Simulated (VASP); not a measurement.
Energy against volume of Sn (diamond). Computed with r2SCAN+rVV10, VASP's PBE PAW potentials (set 64) (plane waves; VASP).

```
V (Å³/atom)  E (eV/atom)
-----------  -----------
32.765         -24.31876
33.811         -24.33477
34.856         -24.34004
35.902         -24.33643
36.948         -24.32532
```

Question: Fit a third-order Birch-Murnaghan equation of state.

Answer: 
The volume per atom is 34.92 Å³/atom and the bulk modulus is 45.1 GPa. The pressure derivative of the bulk modulus is 5.01 and the lattice constant a comes out as 6.537 Å.

Measured: bulk modulus 42.8 GPa at 0 K (computed value off by +5.3 %), as given by Daniel Mejia-Rodriguez et al., Physical Review B (2018), arXiv:1807.09216 [0 K value with the zero-point phonon effect removed]; a 6.477 Å at 0 K (computed value off by +0.9 %), as given by Daniel Mejia-Rodriguez et al., Physical Review B (2018), arXiv:1807.09216 [static lattice: zero-point anharmonic expansion removed].

The compound is Sn in the diamond structure, grey tin, stable below 13 °C. It was relaxed first.
